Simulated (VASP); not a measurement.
# Which magnetic order does CrPdO2 take?, part 3 of 3

Is CrPdO2 a ferromagnet or an antiferromagnet at this level? The start is a computed cell from the Materials Project.

VASP 6.6.1, plane waves and PAW; the level of theory is named at each step.

So far. Step 2 (Magnetic order, 4 atoms, start order ferro): The largest moment at the end is 2.93 μB, and the moments of the cell sum to 2.84 μB. Step 3 (Magnetic order, 8 atoms, start order antiferro …): The largest moment at the end is 2.88 μB, and the moments of the cell sum to 0.00 μB.

## Step 4: Magnetic order, 8 atoms, start order antiferro q=(0,1/2,1/2)

Level of this step: PBE, DFT+U (Cr d 3.5 eV), spin-polarised, from moments of both signs; plane waves and PAW (Cr_pv, Pd, O) (VASP).

Contents of INCAR:

```
SYSTEM = CrPdO2
PREC = Accurate
ENCUT = 480
EDIFF = 1E-06
NELM = 150
ISMEAR = -1
SIGMA = 0.02
LREAL = .FALSE.
ALGO = Normal
GGA = PE
NBANDS = 43
ISPIN = 2
MAGMOM = 3 -3 0 0 0 0 0 0
LDAU = .TRUE.
LDAUTYPE = 2
LDAUL = 2 -1 -1
LDAUU = 3.5 0 0
LDAUJ = 0 0 0
LDAUPRINT = 1
LASPH = .TRUE.
LMAXMIX = 4
LORBIT = 11
LWAVE = .FALSE.
LCHARG = .FALSE.
KPAR = 4
AMIX = 0.2
BMIX = 1E-04
AMIX_MAG = 0.8
BMIX_MAG = 1E-04
```

Contents of POSCAR:

```
CrPdO2
1.0
    1.4720562901      0.8498920953      6.0193976397
   -2.9441125802      1.6997841906     12.0387952794
   -1.4720562901     -0.8498920954     12.0387952794
Cr Pd O
2 2 4
Direct
    0.5000000000      0.0000000000      0.5000000000
    0.5000000000      0.5000000000      0.5000000000
    0.0000000000      0.0000000000      0.0000000000
    0.0000000000      0.5000000000      0.0000000000
    0.8886740900      0.0000000000      0.8886740900
    0.8886740900      0.5000000000      0.8886740900
    0.1113259100      0.0000000000      0.1113259100
    0.1113259100      0.5000000000      0.1113259100
```

Contents of KPOINTS:

```
Automatic mesh
0
Gamma
10 5 10
0 0 0
```

Potentials, in the order of the species: Cr_pv, Pd and O (PBE family, release 64).

The run is started by

```sh
> mpirun -np 4 vasp_std
```

What it wrote:

```text
[banner, memory and clock lines left out]
running    4 mpi-ranks, on    1 nodes
[...]
LDA part: xc-table for (Slater+PW92), standard interpolation
|                                                                             |
|           W    W    AA    RRRRR   N    N  II  N    N   GGGG   !!!           |
|           W    W   A  A   R    R  NN   N  II  NN   N  G    G  !!!           |
|           W    W  A    A  R    R  N N  N  II  N N  N  G       !!!           |
|           W WW W  AAAAAA  RRRRR   N  N N  II  N  N N  G  GGG   !            |
|           WW  WW  A    A  R   R   N   NN  II  N   NN  G    G                |
|           W    W  A    A  R    R  N    N  II  N    N   GGGG   !!!           |
|                                                                             |
|     Your reciprocal lattice and k-lattice belong to different lattice       |
|     classes:                                                                |
|                                                                             |
|        The reciprocal lattice is simple monoclinic,                         |
|        whereas your k-lattice is rhombohedral (trigonal).                   |
|                                                                             |
|     Results are often still useful ...                                      |
|                                                                             |

 POSCAR, INCAR and KPOINTS ok, starting setup
[...]
entering main loop
       N       E                     dE             d eps       ncg     rms          rms(c)
DAV:   1     0.762447655181E+03    0.76245E+03   -0.35144E+04 27552   0.160E+03
DAV:   2     0.134572287083E+02   -0.74899E+03   -0.71105E+03 28138   0.467E+02
DAV:   3    -0.625870867768E+02   -0.76044E+02   -0.74134E+02 32620   0.153E+02
DAV:   4    -0.649562758864E+02   -0.23692E+01   -0.23346E+01 32482   0.259E+01
[...]
DAV:  12    -0.560652679276E+02   -0.44716E-01   -0.52115E-02 32990   0.221E+00    0.842E-01
DAV:  13    -0.560662535128E+02   -0.98559E-03   -0.87417E-03 33090   0.731E-01    0.410E-01
DAV:  14    -0.560644663963E+02    0.17871E-02   -0.23286E-03 34622   0.446E-01    0.318E-01
 hard stop encountered!  aborting job ...
|                                                                             |
|           W    W    AA    RRRRR   N    N  II  N    N   GGGG   !!!           |
|           W    W   A  A   R    R  NN   N  II  NN   N  G    G  !!!           |
|           W    W  A    A  R    R  N N  N  II  N N  N  G       !!!           |
|           W WW W  AAAAAA  RRRRR   N  N N  II  N  N N  G  GGG   !            |
|           WW  WW  A    A  R   R   N   NN  II  N   NN  G    G                |
|           W    W  A    A  R    R  N    N  II  N    N   GGGG   !!!           |
|                                                                             |
|     The electronic self-consistency was not achieved in the given           |
|     number of steps (NELM). The forces and other quantities evaluated       |
|     might not be reliable so examine the results carefully. If you find     |
|     spurious results, we suggest increasing NELM, if you were close to      |
|     convergence or switching to a different ALGO or adjusting the           |
|     density mixing parameters otherwise.                                    |
|                                                                             |

 soft stop encountered!  aborting job ...
```

Elapsed: 26 min, on 4 MPI ranks of Intel Xeon 6975P-C (Granite Rapids), shared host.

The run was stopped at its time limit, and its numbers are not used.

## Step 5: Magnetic order, 8 atoms, start order antiferro q=(1/2,1/2,1/2)

INCAR is that of step 4.

Contents of POSCAR:

```
CrPdO2
1.0
    2.9441125802      1.6997841906     12.0387952794
    0.0000000000      1.6997841906     12.0387952794
    1.4720562901     -0.8498920954     12.0387952794
Cr Pd O
2 2 4
Direct
    0.7500000000      0.5000000000      0.5000000000
    0.2500000000      0.5000000000      0.5000000000
    0.0000000000      0.0000000000      0.0000000000
    0.5000000000      0.0000000000      0.0000000000
    0.5556629550      0.8886740900      0.8886740900
    0.0556629550      0.8886740900      0.8886740900
    0.9443370450      0.1113259100      0.1113259100
    0.4443370450      0.1113259100      0.1113259100
```

Contents of KPOINTS:

```
Automatic mesh
0
Gamma
5 10 10
0 0 0
```

The run is started by

```sh
> mpirun -np 4 vasp_std
```

What it wrote:

```text
[banner, memory and clock lines left out]
running    4 mpi-ranks, on    1 nodes
[...]
LDA part: xc-table for (Slater+PW92), standard interpolation
 POSCAR, INCAR and KPOINTS ok, starting setup
[...]
entering main loop
       N       E                     dE             d eps       ncg     rms          rms(c)
DAV:   1     0.761162041309E+03    0.76116E+03   -0.35176E+04 10304   0.160E+03
DAV:   2     0.129583017811E+02   -0.74820E+03   -0.70987E+03 10451   0.466E+02
DAV:   3    -0.625787066839E+02   -0.75537E+02   -0.73544E+02 12172   0.152E+02
DAV:   4    -0.649523456022E+02   -0.23736E+01   -0.23274E+01 12061   0.260E+01
[...]
DAV:  12    -0.561866062515E+02    0.13224E-01   -0.76402E-02 12659   0.215E+00    0.217E+00
DAV:  13    -0.561197900483E+02    0.66816E-01   -0.34583E-02 13622   0.196E+00    0.145E+00
DAV:  14    -0.560918896664E+02    0.27900E-01   -0.16214E-02 12353   0.117E+00    0.123E+00
 hard stop encountered!  aborting job ...
 [... a notice as in an earlier step ...]

 soft stop encountered!  aborting job ...
```

Elapsed: 26 min, on 4 MPI ranks.

The run was stopped at its time limit, and its numbers are not used.

## Step 6: Spin-orbit coupling

This step: PBE, DFT+U (Cr d 3.5 eV), spin-orbit coupling, spin-polarised from an antiferromagnetic start; plane waves and PAW (Cr_pv, Pd, O) (VASP 6.6.1).

SAXIS turns the moments; symmetry is off, so that every direction uses the same k-points.

Contents of INCAR:

```
SYSTEM = CrPdO2
PREC = Accurate
ENCUT = 480
EDIFF = 1E-07
NELM = 150
ISMEAR = -1
SIGMA = 0.02
LREAL = .FALSE.
ALGO = Normal
GGA = PE
LNONCOLLINEAR = .TRUE.
MAGMOM = 0 0 2.881 0 0 -2.881 0 0 0 0 0 0 0 0 -0.011 0 0 0.011 0 0 -0.011 0 0 0.011
NBANDS = 84
GGA_COMPAT = .FALSE.
LASPH = .TRUE.
LSORBIT = .TRUE.
LORBMOM = .TRUE.
ISYM = -1
LDAU = .TRUE.
LDAUTYPE = 2
LDAUL = 2 -1 -1
LDAUU = 3.5 0 0
LDAUJ = 0 0 0
LDAUPRINT = 1
LMAXMIX = 4
LORBIT = 11
LWAVE = .FALSE.
LCHARG = .FALSE.
KPAR = 4
AMIX = 0.2
BMIX = 1E-04
AMIX_MAG = 0.8
BMIX_MAG = 1E-04
SAXIS = 0 -0 1
ISIF = 0
```

Contents of POSCAR:

```
CrPdO2
1.0
    1.4720562901      0.8498920953      6.0193976397
   -1.4720562901      0.8498920953      6.0193976397
    0.0000000000     -3.3995683814     12.0387952794
Cr Pd O
2 2 4
Direct
    0.5000000000      0.5000000000      0.2500000000
    0.5000000000      0.5000000000      0.7500000000
    0.0000000000      0.0000000000      0.0000000000
    0.0000000000      0.0000000000      0.5000000000
    0.8886740900      0.8886740900      0.4443370450
    0.8886740900      0.8886740900      0.9443370450
    0.1113259100      0.1113259100      0.0556629550
    0.1113259100      0.1113259100      0.5556629550
```

Contents of KPOINTS:

```
Automatic mesh
0
Gamma
8 8 4
0 0 0
```

The run is started by

```sh
> mpirun -np 4 vasp_ncl
```

What it wrote:

```text
[banner, memory and clock lines left out]
running    4 mpi-ranks, on    1 nodes
[...]
LDA part: xc-table for (Slater+PW92), standard interpolation
 [... a notice as in an earlier step ...]

 POSCAR, INCAR and KPOINTS ok, starting setup
[...]
entering main loop
       N       E                     dE             d eps       ncg     rms          rms(c)
DAV:   1     0.818571443895E+03    0.81857E+03   -0.34579E+04 44568   0.165E+03
DAV:   2     0.322786686033E+02   -0.78629E+03   -0.74002E+03 45156   0.489E+02
```

Wall time 8.9 min (4 MPI ranks).

The run was stopped at its time limit, and its numbers are not used.

## Step 7: Summary

This step: collinear magnetic orders, PBE, DFT+U (Cr d 3.5 eV); plane waves and PAW (VASP 6.6.1).

No new run; the numbers come from the runs before.

This step gave:

```
mean moment in the lowest run : 2.881 μB
```

Orders, by row:

| order | signs | energy above the lowest (meV/magnetic atom) | total moment (μB) | mean moment on carriers (μB) | gap on the mesh (eV) | signs at the end, of the atoms given a moment |
| --- | --- | --- | --- | --- | --- | --- |
| ferro | + | 4.36 | 2.838 | 2.926 | 0 | + |
| antiferro q=(0,0,1/2) | +- | 0 | 0 | 2.881 | 0 | +- |

## Step 8: What came out

```
lowest order                  : antiferro q=(0,0,1/2)
mean moment in the lowest run : 2.88 μB
```

**Reading.** The lowest run started as antiferro q=(0,0,1/2) and holds 2.88 μB on average over the atoms that were given a moment; the next state, from ferro, lies 4.4 meV a magnetic atom higher. It ends with the signs +- and a net moment of 0.00 μB a cell: opposed moments that cancel. The cell was not relaxed for each state; their pressures run from 8.1 to 8.4 GPa, which can move the order. Only these collinear orders were tried, and their comparison leaves spin-orbit coupling out.

[Lines on the potential files, build, host, timing and source positions are cut from VASP's logs without a mark.]

[Logs are printed without paths, hosts, clocks, repeated set-up lines and the standing remarks that a program may print on its own settings, such as how far it seeks lower states.]

[Hosts, paths, dates, database ids (printed as entryN), source tags and the programs' standing remarks are cut or masked in the printed files.]

[Runs that stopped without an error message from VASP are left out.]

[In band tables of VASP the shares of atoms and orbitals are scaled to a sum of 1 inside the atoms' spheres.]
